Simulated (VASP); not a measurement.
AgAu3, 4 atoms in the cell. Symmetry: Pm-3m, No. 221, cubic system. Conventional cell: a = 3.968 Å, b = 3.968 Å, c = 3.968 Å, α = 90.00°, β = 90.00°, γ = 90.00°. Ag (site symmetry m-3m) has 12 Au at 2.81 Å as nearest neighbours. Au (site symmetry 4/mmm) has 4 Ag at 2.81 Å and 8 Au at 2.81 Å as nearest neighbours. The cell comes from a database or a generator and needn't be the stable form of this composition. The cell isn't the ideal one: strained and moved within the space group.

- Program: VASP 6.6.1
- Task: single point
- Functional: PBE
- Potentials or basis: VASP PAW PBE potentials, release 64 (Ag, Au)
- Cutoff: 520 eV
- k mesh: 10 × 10 × 10
- Occupations: gaussian, width 0.1 eV
- Spin: no spin polarisation
- Dipole correction: no
- Further INCAR settings: ALGO = Normal; EDIFF = 1e-06; NBANDS = 30

Potentials or basis: VASP PAW PBE potentials, release 64 (Ag, Au).

Command:

```console
$ cat potpaw_PBE.64/Ag/POTCAR potpaw_PBE.64/Au/POTCAR > POTCAR
$ mpirun -np 1 vasp_std > vasp.out
```

Hardware: 1 thread of Intel(R) Xeon(R) Platinum 8259CL CPU @ 2.50GHz (Skylake/Cascade Lake) (shared host).

Problem. Estimate the wall time of this run.

Solution. Run time: 76 s on 1 thread of Intel(R) Xeon(R) Platinum 8259CL CPU @ 2.50GHz (Skylake/Cascade Lake), on a shared host, peak memory 0.23 GiB. Counts: scf iterations 13, k points 56.
